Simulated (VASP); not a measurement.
NdAl, 2 atoms in the cell. The structure is cubic, space group Pm-3m (No. 221). The conventional cell has a = 3.730 Å, b = 3.730 Å, c = 3.730 Å, α = 90.00°, β = 90.00°, γ = 90.00°. Nd (site symmetry m-3m) has 8 Al at 3.23 Å as nearest neighbours. Al (site symmetry m-3m) is surrounded by 8 Nd at 3.23 Å. 

```yaml
Program: VASP 6.6.1
Task: core levels
Functional: optB86b-vdW
Potentials_or_basis: VASP PAW PBE potentials, release 64 (Nd_3, Al), 4f in core
Cutoff: 700 eV
k_mesh: 7 × 7 × 7
Occupations: methfessel-paxton, width 0.2 eV
Spin: collinear spin, random start
Starting_moments: "[-2.52, 0.0] μB"
Hubbard_terms: Nd f U = 5 eV
Further_INCAR_settings: ALGO = Fast; EDIFF = 1e-07; ISYM = 1
```

Potentials or basis: VASP PAW PBE potentials, release 64 (Nd_3, Al), 4f in core.

Command:

```bash
$ cat potpaw_PBE.64/Nd_3/POTCAR potpaw_PBE.64/Al/POTCAR > POTCAR
$ mpirun -np 1 vasp_std > vasp.out
```

Hardware: 1 thread of AMD EPYC 7571, on a shared host.

**Question.** Estimate the wall time of this run.

**Answer.** Wall time 3.1 min on 1 thread of AMD EPYC 7571, with other jobs on the host, peak memory 0.4 GiB. Counts: scf iterations 19, k points 20.
